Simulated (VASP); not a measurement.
# HfTi (P-6m2) in VASP: single point with r2SCAN+D4

Aim: the single point of HfTi with r2SCAN+D4.

All numbers are computed with VASP 6.6.1; they aren't measurements. Logs are shortened: lines on timing, memory, paths and dates and some standing lists are left out, and cuts for length are marked.

### 1 The crystal as given

Symmetry: P-6m2, No. 187, hexagonal system. The conventional cell has a = 3.069 Å, b = 3.069 Å, c = 4.786 Å, α = 90.00°, β = 90.00°, γ = 120.00°. Around Hf (site symmetry -6m2) lie 6 Ti at 2.98 Å and 6 Hf at 3.07 Å. Ti (site symmetry -6m2) has 6 Hf at 2.98 Å and 6 Ti at 3.07 Å as nearest neighbours.

The cell comes from a database or a generator and needn't be the stable form of this composition.

### 2 Single point, r2SCAN+D4

File POSCAR:

```
HfTi
1.0
    3.0688138402      0.0000000000      0.0000000000
   -1.5344069201      2.6576707451      0.0000000000
    0.0000000000      0.0000000000      4.7856926365
Hf Ti
1 1
Direct
    0.6666666667      0.3333333333      0.5000000000
    0.3333333333      0.6666666667      0.0000000000
```

File INCAR.step1:

```
SYSTEM = HfTi
  ALGO = Normal
  EDIFF = 1E-4
  ENCUT = 520
  GGA = PE
  ISMEAR = 1
  LASPH = .TRUE.
  LCHARG = .FALSE.
  LREAL = .FALSE.
  LWAVE = .TRUE.
  NBANDS = 18
  NELM = 80
  PREC = Accurate
  SIGMA = 0.3
```

File INCAR.step2:

```
SYSTEM = HfTi
  ALGO = Normal
  EDIFF = 1E-6
  ENCUT = 520
  ISIF = 2
  ISMEAR = 1
  ISTART = 1
  IVDW = 13
  LASPH = .TRUE.
  LCHARG = .FALSE.
  LMIXTAU = .TRUE.
  LREAL = .FALSE.
  LWAVE = .FALSE.
  METAGGA = R2SCAN
  NBANDS = 18
  NELM = 80
  PREC = Accurate
  SIGMA = 0.3
  VDW_A1 = 0.51559235
  VDW_A2 = 5.77342911
  VDW_S6 = 1.0
  VDW_S8 = 0.6018749
```

File KPOINTS:

```
k-points
0
G
  11 11 6
  0 0 0
```

Potentials or basis: VASP PAW PBE potentials, release 64 (Hf_pv, Ti_sv).

Started as:

```
$ cat potpaw_PBE.64/Hf_pv/POTCAR potpaw_PBE.64/Ti_sv/POTCAR > POTCAR
$ cp INCAR.step1 INCAR
$ mpirun -np 1 vasp_std > vasp.out
$ cp INCAR.step2 INCAR
$ mpirun -np 1 vasp_std > vasp.out
```

OUTCAR:

```text
SYSTEM = HfTi
   EDIFF = 1E-6
   ENCUT = 520
   ISIF = 2
   ISMEAR = 1
   ISTART = 1
   IVDW = 13
   LASPH = .TRUE.
   LREAL = .FALSE.
   METAGGA = R2SCAN
   NELM = 80
   PREC = Accurate

 ion  position               nearest neighbor table
   1  0.667  0.333  0.500-   2 2.98   2 2.98   2 2.98   2 2.98   2 2.98   2 2.98
   2  0.333  0.667  0.000-   1 2.98   1 2.98   1 2.98   1 2.98   1 2.98   1 2.98

  LATTYP: Found a hexagonal cell.
 ALAT       =     3.0688138402
 C/A-ratio  =     1.5594600669

  Lattice vectors:

 A1 = (   3.0688138402,   0.0000000000,   0.0000000000)
 A2 = (  -1.5344069201,   2.6576707451,   0.0000000000)
 A3 = (   0.0000000000,   0.0000000000,   4.7856926365)

Analysis of symmetry for initial positions (statically):
=====================================================================
 Subroutine PRICEL returns:
 Original cell was already a primitive cell.

 Routine SETGRP: Setting up the symmetry group for a
 hexagonal supercell.

 Subroutine GETGRP returns: Found 12 space group operations
 (whereof 12 operations were pure point group operations)
 out of a pool of 24 trial point group operations.

The static configuration has the point symmetry D_3h.

Analysis of symmetry for dynamics (positions and initial velocities):
=====================================================================
 Subroutine PRICEL returns:
 Original cell was already a primitive cell.

 Routine SETGRP: Setting up the symmetry group for a
 hexagonal supercell.

 Subroutine GETGRP returns: Found 12 space group operations
 (whereof 12 operations were pure point group operations)
 out of a pool of 24 trial point group operations.

The dynamic configuration has the point symmetry D_3h.

 Subroutine INISYM returns: Found 12 space group operations
 (whereof 12 operations are pure point group operations),
 and found     1 'primitive' translations

----------------------------------------------------------------------------------------

                                     Primitive cell

  volume of cell :      39.0316

  direct lattice vectors                    reciprocal lattice vectors
     3.068813840  0.000000000  0.000000000     0.325858802  0.188134667  0.000000000
    -1.534406920  2.657670745  0.000000000     0.000000000  0.376269334  0.000000000
     0.000000000  0.000000000  4.785692637     0.000000000  0.000000000  0.208956169

  length of vectors
     3.068813840  3.068813840  4.785692637     0.376269334  0.376269334  0.208956169

[... 81 lines left out ...]
   LREAL  =      F    real-space projection
   EDIFFG = 0.1E-04   stopping-criterion for IOM
   NSW    =      0    number of steps for IOM
   IBRION =     -1    ionic relax: 0-MD 1-quasi-New 2-CG
   NFREE  =      0    steps in history (QN), initial steepest desc. (CG)
   ISIF   =      2    stress and relaxation
   ISYM   =      2    0-nonsym 1-usesym 2-fastsym
   POTIM  = 0.5000    time-step for ionic-motion
   TEBEG  =    0.0;   TEEND  =   0.0 temperature during run
   PSTRESS=    0.0 pullay stress
   NELECT =      22.0000    total number of electrons
   NUPDOWN=      -1.0000    fix difference up-down
   EMIN   =  10.00;   EMAX   =-10.00  energy-range for DOS
   EFERMI =   0.00;   METHOD = LEGACY
   ISMEAR =     1;   SIGMA  =   0.30  broadening in eV -4-tet -1-fermi 0-gaus
   EFERMI_NEDOS =   21; number of points for ismear=-14 and -15
   IALGO  =     38    algorithm
   IMIX   =      4    mixing-type and parameters
     AMIX     =   0.40;   BMIX     =  1.00
     AMIX_MAG =   1.60;   BMIX_MAG =  1.00
  volume/ion in A,a.u.               =      19.52       131.70
  Fermi-wavevector in a.u.,A,eV,Ry     =   1.352312  2.555499 24.881622  1.828748
  Thomas-Fermi vector in A             =   2.479661
   LORBIT       =      0    0 simple, 1 ext, 2 COOP (PROOUT), +10 PAW based schemes
   METAGGA = R2SCAN    functional components
   LHFCALC =     F    Hartree Fock is set to
   AEXX    =    0.0000 exact exchange contribution
   IVDW    =    13    specifies the selected vdW correction
   LEPSILON=     F    determine dielectric tensor
   LRPA    =     F    only Hartree local field effects (RPA)
 non-spin polarized calculation
 Methfessel and Paxton  Order N= 1 SIGMA  =   0.30
  energy-cutoff  :      520.00
  volume of cell :       39.03
 maximum number of plane-waves:      1085
 NGX is ok and might be reduce to    24
   NGX = 11   NGY = 11   NGZ = 17

 number of electron      21.9999995 magnetization

 Free energy of the ion-electron system (eV)
  ---------------------------------------------------
  ext. energy  EPLUGINS =         0.00000000
  ---------------------------------------------------
  free energy    TOTEN  =       -57.99060539 eV

  energy without entropy =      -58.00223052  energy(sigma->0) =      -57.99448043

 E-fermi :   6.5271     XC(G=0): -12.3481

 val. band max:        6.5067971344   @ k =   0.3636   0.1818   0.3333
 cond. band min:       6.5376034033   @ k =   0.0000   0.0000   0.5000
 fundamental gap:      0.0308062690
 Fermi energy:         6.5270680198

 k-point     1 :       0.0000    0.0000    0.0000
  band No.  band energies     occupation
      1     -52.7936      2.00000
      2     -28.1182      2.00000
      3     -27.7944      2.00000
      4     -27.7943      2.00000
      5     -24.9795      2.00000
      6     -24.5042      2.00000
[... 481 lines left out ...]
      5     -24.9565      2.00000
      6     -24.9028      2.00000
[... 10 lines left out ...]
     17      10.4747     -0.00000
     18      11.7413     -0.00000

 [... further k-points ...]

------------------------ aborting loop because EDIFF is reached ----------------------------------------

  DFT-D4 for vdW energy calculation

  Edisp (eV):   -0.13063

  FORCE on cell =-STRESS in cart. coord.  units (eV):
  Direction    XX          YY          ZZ          XY          YZ          ZX
  --------------------------------------------------------------------------------------
  -------------------------------------------------------------------------------------
  Total       0.45575     0.45575     0.45947     0.00000    -0.00000     0.00000
  in kB      18.70791    18.70791    18.86039     0.00000    -0.00000     0.00000
  external pressure =       18.76 kB  Pullay stress =        0.00 kB

 VOLUME and BASIS-vectors are now :
 -----------------------------------------------------------------------------
  energy-cutoff  :      520.00
  volume of cell :       39.03
      direct lattice vectors                 reciprocal lattice vectors
     3.068813840  0.000000000  0.000000000     0.325858802  0.188134667  0.000000000
    -1.534406920  2.657670745  0.000000000     0.000000000  0.376269334  0.000000000
     0.000000000  0.000000000  4.785692637     0.000000000  0.000000000  0.208956169

 POSITION                                       TOTAL-FORCE (eV/Angst)
 -----------------------------------------------------------------------------------
      1.53441      0.88589      2.39285         0.000000      0.000000      0.000000
     -0.00000      1.77178      0.00000        -0.000000      0.000000      0.000000
 -----------------------------------------------------------------------------------
    total drift:                                0.000000     -0.000000     -0.000000

  FREE ENERGIE OF THE ION-ELECTRON SYSTEM (eV)
  ---------------------------------------------------
  free  energy   TOTEN  =       -58.1212341801 eV

  energy  without entropy=      -58.1328593109  energy(sigma->0) =      -58.12510922
```

OUTCAR.step1:

```text
SYSTEM = HfTi
   EDIFF = 1E-4
   ENCUT = 520
   GGA = PE
   ISMEAR = 1
   LASPH = .TRUE.
   LREAL = .FALSE.
[... 727 lines left out ...]
      1.53441      0.88589      2.39285        -0.000000      0.000000      0.000000
     -0.00000      1.77178      0.00000         0.000000     -0.000000      0.000000
 -----------------------------------------------------------------------------------
    total drift:                                0.000001     -0.000000     -0.000000

  FREE ENERGIE OF THE ION-ELECTRON SYSTEM (eV)
  ---------------------------------------------------
  free  energy   TOTEN  =       -17.6439485684 eV

  energy  without entropy=      -17.6546709339  energy(sigma->0) =      -17.64752269
```

It took 2.2 min on 1 thread of AMD EPYC 9R45 (Zen 5), shared host; peak memory 0.17 GiB.

Results:

- Free energy: -58.1212 eV
- Pressure: 1.9 GPa
- Band gap on the k mesh: none (metal or under the smearing width)
- Dispersion energy per atom: -0.065 eV

Caveat: the PAW data sets were made with another functional, which shifts forces and pressure a little; pairwise dispersion overbinds metals, which lowers pressure and volume. The run has no spin-orbit coupling, so splittings on Hf are missing.
